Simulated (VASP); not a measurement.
# Al16N15 (a cell with a defect) in VASP: further runs, part 2 of 2

VASP 6.6.1. Earlier steps stand in the parts before.

### Step 4. Single point, PBE

Contents of INCAR:

```
SYSTEM = Al16N15
  ALGO = Normal
  EDIFF = 1E-6
  ENCUT = 520
  GGA = PE
  GGA_COMPAT = .FALSE.
  ISIF = 2
  ISMEAR = -1
  LASPH = .TRUE.
  LCHARG = .FALSE.
  LREAL = Auto
  LWAVE = .FALSE.
  NBANDS = 82
  NELECT = 120.0
  NELM = 120
  PREC = Accurate
  SIGMA = 0.01
```

Contents of KPOINTS:

```
Automatic mesh
0
Gamma
  1 1 1
  0.25 0.25 0.25
```

Contents of POSCAR:

```
Al16N15
1.0
    6.2604124000      0.0000000600      0.0000000000
   -3.1302062500      5.4216761500      0.0000000000
    0.0000000000      0.0000000000     10.0361163400
Al N
16 15
Direct
    0.3261483589      0.1917008600      0.2638675071
    0.1801772109      0.3378919984      0.5085132363
    0.3452266625      0.1783046336      0.7470186421
    0.1539709787      0.3278725880      0.9973445565
    0.3219718599      0.6342306116      0.2676432705
    0.2017018242      0.8509565788      0.5053367088
    0.3433364221      0.6646560731      0.7459731181
    0.1620663030      0.8316365392      0.9479510478
    0.8102393788      0.1545782021      0.2539246172
    0.6990130750      0.3466909321      0.4998344808
    0.8394528540      0.1685847558      0.7520063284
    0.6544016982      0.3219140931      0.9981208528
    0.7656141237      0.6328548329      0.2431356829
    0.6984694055      0.8494374859      0.5009086015
    0.8311340497      0.6641191489      0.7496786352
    0.6530608028      0.8318835054      0.9976424805
    0.3606558766      0.1852847626      0.4432464560
    0.1421555320      0.3209179123      0.1903842019
    0.3256346041      0.1687977952      0.9405300497
    0.1727434710      0.3329398399      0.6928505773
    0.3579355928      0.6746623880      0.4473752444
   -0.0990739951      0.7028392882      0.4093321421
    0.3244649729      0.6600490110      0.9386714622
    0.1739437620      0.8354656133      0.6963144670
    0.8536100411      0.1762995285      0.4395280854
    0.6342294344      0.3085304094      0.1887456199
    0.8223698504      0.1624597129      0.9413047518
    0.6793909975      0.3384587918      0.6879474855
    0.6308898774      0.8225083607      0.1889209865
    0.8220684206      0.6623257921      0.9489473495
    0.6787444487      0.8349159622      0.6886867156
```

Started as:

```
> cat potpaw_PBE.64/Al/POTCAR potpaw_PBE.64/N/POTCAR > POTCAR
> mpirun -np 1 vasp_std > vasp.out
```

It took 4.9 min on 1 thread of Intel Xeon Platinum 8375C at 2.90GHz (Ice Lake), shared host; peak memory 0.47 GiB.

Results (log left out):

```yaml
Free_energy: -248.1038 eV
Largest_force: 2.018 eV/Å
```

Forces in eV/Å, atoms in the order of the input:
```
Al   0.142  0.308 -0.058
Al  -0.174 -0.045 -0.072
Al   0.118 -0.065 -0.031
Al  -0.101  0.073 -0.100
Al   0.599 -0.059 -0.236
Al  -0.259  0.016  0.101
Al   0.148 -0.079 -0.050
Al  -0.187  0.101 -0.159
Al   0.195 -0.008  0.069
Al  -0.134  0.296 -0.131
Al   0.107 -0.090 -0.100
Al  -0.050  0.139 -0.095
Al   0.154  0.123  0.276
Al   0.150 -0.093 -0.222
Al   0.118 -0.042 -0.037
Al  -0.034  0.055 -0.065
N   -0.023 -0.228  0.127
N   -0.021  0.138 -0.038
N    0.163 -0.104 -0.062
N   -0.195  0.144 -0.048
N   -0.006 -0.017 -0.234
N   -1.143 -0.829  1.442
N    0.292 -0.134  0.126
N   -0.135  0.083  0.119
N    0.069 -0.060 -0.116
N    0.163  0.155 -0.103
N    0.196 -0.072 -0.014
N   -0.207  0.095 -0.061
N    0.032  0.142 -0.018
N    0.202 -0.021 -0.110
N   -0.178  0.079 -0.099
```

Levels at points of the mesh, in eV from the Fermi level:
```csv
k point,band 56,band 57,band 58,band 59,band 60,band 61,band 62,band 63,band 64,band 65
"(0.25, 0.25, 0.25)",-0.65,-0.58,-0.48,-0.37,-0.25,1.57,3.90,4.34,4.73,5.36
```

Caveat: the k points lie up to 1.16 Å⁻¹ apart; the cell carries a net charge on a neutralising background, which shifts energy and pressure; the cell is charged against a uniform background, so pressure and absolute levels hang on convention.

### Step 5. Single point, LDA

Contents of INCAR:

```
SYSTEM = Al16N15
ALGO     = Normal         ! electronic algorithm
EDIFF    = 1E-6           ! SCF threshold, eV
ENCUT    = 520            ! plane-wave cutoff, eV
GGA_COMPAT= .FALSE.      
ISIF     = 2              ! what is computed and relaxed
ISMEAR   = -1             ! smearing method
LASPH    = .TRUE.         ! aspherical terms in the spheres
LCHARG   = .TRUE.         ! write CHGCAR
LELF     = .TRUE.         ! ELF
LREAL    = Auto         
LVHAR    = .TRUE.       
LWAVE    = .FALSE.        ! write WAVECAR
NBANDS   = 82             ! bands
NELECT   = 120.0        
NELM     = 120            ! most SCF steps
PREC     = Accurate       ! precision mode
SIGMA    = 0.01           ! smearing width, eV
```

KPOINTS is that of step 4.

Contents of POSCAR:

```
Al16N15
1.0
    6.2604124000      0.0000000600      0.0000000000
   -3.1302062500      5.4216761500      0.0000000000
    0.0000000000      0.0000000000     10.0361163400
Al N
16 15
Direct
    0.3072523700      0.1710049700      0.2648750400
    0.1911883000      0.3422333500      0.5085806100
    0.3456953800      0.1779339000      0.7456417500
    0.1559896000      0.3292197600      0.9987396000
    0.2976818800      0.6377224200      0.2695927200
    0.2161589200      0.8584539800      0.4995060200
    0.3432591500      0.6650531700      0.7447257600
    0.1634544900      0.8325477300      0.9515599000
    0.8069939700      0.1527065200      0.2496778400
    0.6956355500      0.3309922700      0.5022015100
    0.8457762700      0.1720195200      0.7535156900
    0.6526296200      0.3194868000      0.9986090700
    0.7587270800      0.6302972700      0.2316948200
    0.6917851900      0.8613701400      0.5061607300
    0.8353066200      0.6660021900      0.7499426500
    0.6512561200      0.8328333500      0.9979921200
    0.3749026100      0.1975242000      0.4442146700
    0.1397146600      0.3207411400      0.1902892300
    0.3258750400      0.1688887600      0.9375022400
    0.1752809500      0.3341405200      0.6920283900
    0.3710054900      0.6738829300      0.4494419800
   -0.0024306200      0.7444132100      0.3556760500
    0.3245381100      0.6605645800      0.9355879700
    0.1747569500      0.8361379300      0.6898962700
    0.8623192500      0.1783400200      0.4382279100
    0.6212514100      0.2992670900      0.1887687500
    0.8238776200      0.1635256900      0.9405923500
    0.6838569400      0.3403712700      0.6873389700
    0.6171049500      0.8189793000      0.1885757200
    0.8226210500      0.6625744200      0.9489579100
    0.6832065500      0.8376494200      0.6897679600
```

Potentials or basis: VASP PAW LDA potentials, release 64 (Al, N).

Started as:

```
> cat potpaw_LDA.64/Al/POTCAR potpaw_LDA.64/N/POTCAR > POTCAR
> mpirun -np 1 vasp_std > vasp.out
```

Wall time 5.5 min (1 thread of Intel Xeon Platinum 8375C at 2.90GHz (Ice Lake), shared host); peak memory 0.39 GiB.

The run converged. Its results:

```
Free energy   : -269.1704 eV
Largest force : 0.299 eV/Å
```

Forces on the atoms (eV/Å):
```
Al  -0.086  0.082  0.080
Al  -0.092  0.021  0.002
Al   0.074 -0.080  0.038
Al  -0.105  0.062  0.007
Al   0.284 -0.077 -0.052
Al  -0.027  0.033 -0.036
Al   0.078 -0.090  0.002
Al  -0.199  0.090 -0.076
Al   0.156 -0.048  0.040
Al  -0.013 -0.162  0.118
Al   0.119 -0.044  0.002
Al  -0.106  0.069 -0.007
Al   0.020  0.007  0.076
Al  -0.217  0.133 -0.073
Al   0.140 -0.043  0.025
Al  -0.116  0.028  0.000
N   -0.012 -0.039  0.249
N   -0.055  0.047  0.119
N    0.148 -0.151 -0.153
N   -0.162  0.136 -0.048
N    0.162  0.019 -0.149
N    0.007 -0.126 -0.006
N    0.225 -0.103  0.028
N   -0.136  0.057  0.031
N    0.042 -0.032 -0.063
N    0.004  0.080 -0.122
N    0.165 -0.081  0.031
N   -0.156  0.102 -0.006
N   -0.167  0.029  0.111
N    0.184 -0.009 -0.113
N   -0.159  0.090 -0.055
```

Levels at points of the mesh, in eV from the Fermi level:
```csv
k point,band 57,band 58,band 59,band 60,band 61,band 62,band 63,band 64
"(0.25, 0.25, 0.25)",-0.81,-0.77,-0.50,-0.29,2.19,3.64,3.94,4.43
```

Caveat: the k points lie up to 1.16 Å⁻¹ apart; the cell carries a net charge on a neutralising background, which shifts energy and pressure; the cell is charged against a uniform background, so pressure and absolute levels hang on convention.

### Step 6. Single point, r2SCAN

POSCAR is that of step 5.

Contents of INCAR.step1:

```
ALGO = Normal
EDIFF = 1E-5
ENCUT = 580
GGA = PE
GGA_COMPAT = False
ISMEAR = -1
LASPH = True
LCHARG = False
LREAL = Auto
LWAVE = True
NBANDS = 82
NELECT = 120.0
NELM = 120
PREC = Accurate
SIGMA = 0.01
```

Contents of INCAR.step2:

```
ALGO = Normal
EDIFF = 1E-6
ENCUT = 580
GGA_COMPAT = False
ISIF = 2
ISMEAR = -1
ISTART = 1
LASPH = True
LCHARG = False
LMIXTAU = True
LREAL = Auto
LWAVE = False
METAGGA = R2SCAN
NBANDS = 82
NELECT = 120.0
NELM = 120
PREC = Accurate
SIGMA = 0.01
```

KPOINTS is that of step 5.

Potentials or basis: VASP PAW PBE potentials, release 64 (Al, N).

Started as:

```
> cat potpaw_PBE.64/Al/POTCAR potpaw_PBE.64/N/POTCAR > POTCAR
> cp INCAR.step1 INCAR
> mpirun -np 1 vasp_std > vasp.out
> cp INCAR.step2 INCAR
> mpirun -np 1 vasp_std > vasp.out
```

It took 15 min on 1 thread of Intel Xeon Platinum 8375C at 2.90GHz (Ice Lake), shared host; peak memory 0.58 GiB.

Results (log left out):

```yaml
Free_energy: -314.0774 eV
Largest_force: 0.363 eV/Å
```

Forces on the atoms (eV/Å):
```
Al  -0.077  0.117  0.109
Al  -0.068  0.045  0.014
Al   0.057 -0.080  0.053
Al  -0.120  0.058 -0.004
Al   0.328 -0.085 -0.035
Al   0.016  0.051 -0.099
Al   0.078 -0.112  0.016
Al  -0.201  0.092 -0.157
Al   0.164 -0.050  0.021
Al  -0.017 -0.260  0.149
Al   0.122 -0.048  0.019
Al  -0.115  0.062  0.000
Al   0.046  0.017  0.031
Al  -0.312  0.179 -0.049
Al   0.132 -0.043  0.005
Al  -0.132  0.029  0.010
N   -0.004 -0.011  0.285
N   -0.044  0.051  0.147
N    0.173 -0.210 -0.132
N   -0.154  0.151 -0.065
N    0.208  0.019 -0.137
N   -0.076 -0.171 -0.068
N    0.200 -0.071  0.060
N   -0.146  0.060  0.019
N   -0.006 -0.065 -0.024
N   -0.016  0.117 -0.121
N    0.170 -0.087  0.031
N   -0.165  0.138 -0.036
N   -0.146  0.008  0.131
N    0.247  0.021 -0.079
N   -0.142  0.081 -0.094
```

Levels at points of the mesh, in eV from the Fermi level:
```tsv
k point	band 56	band 57	band 58	band 59	band 60	band 61	band 62	band 63	band 64	band 65
(0.25, 0.25, 0.25)	-0.85	-0.77	-0.73	-0.46	-0.24	2.67	4.30	4.63	5.15	5.57
```

Caveat: the k points lie up to 1.16 Å⁻¹ apart; the cell carries a net charge on a neutralising background, which shifts energy and pressure; the cell is charged against a uniform background, so pressure and absolute levels hang on convention; the PAW data sets were made with another functional, which shifts forces and pressure a little.
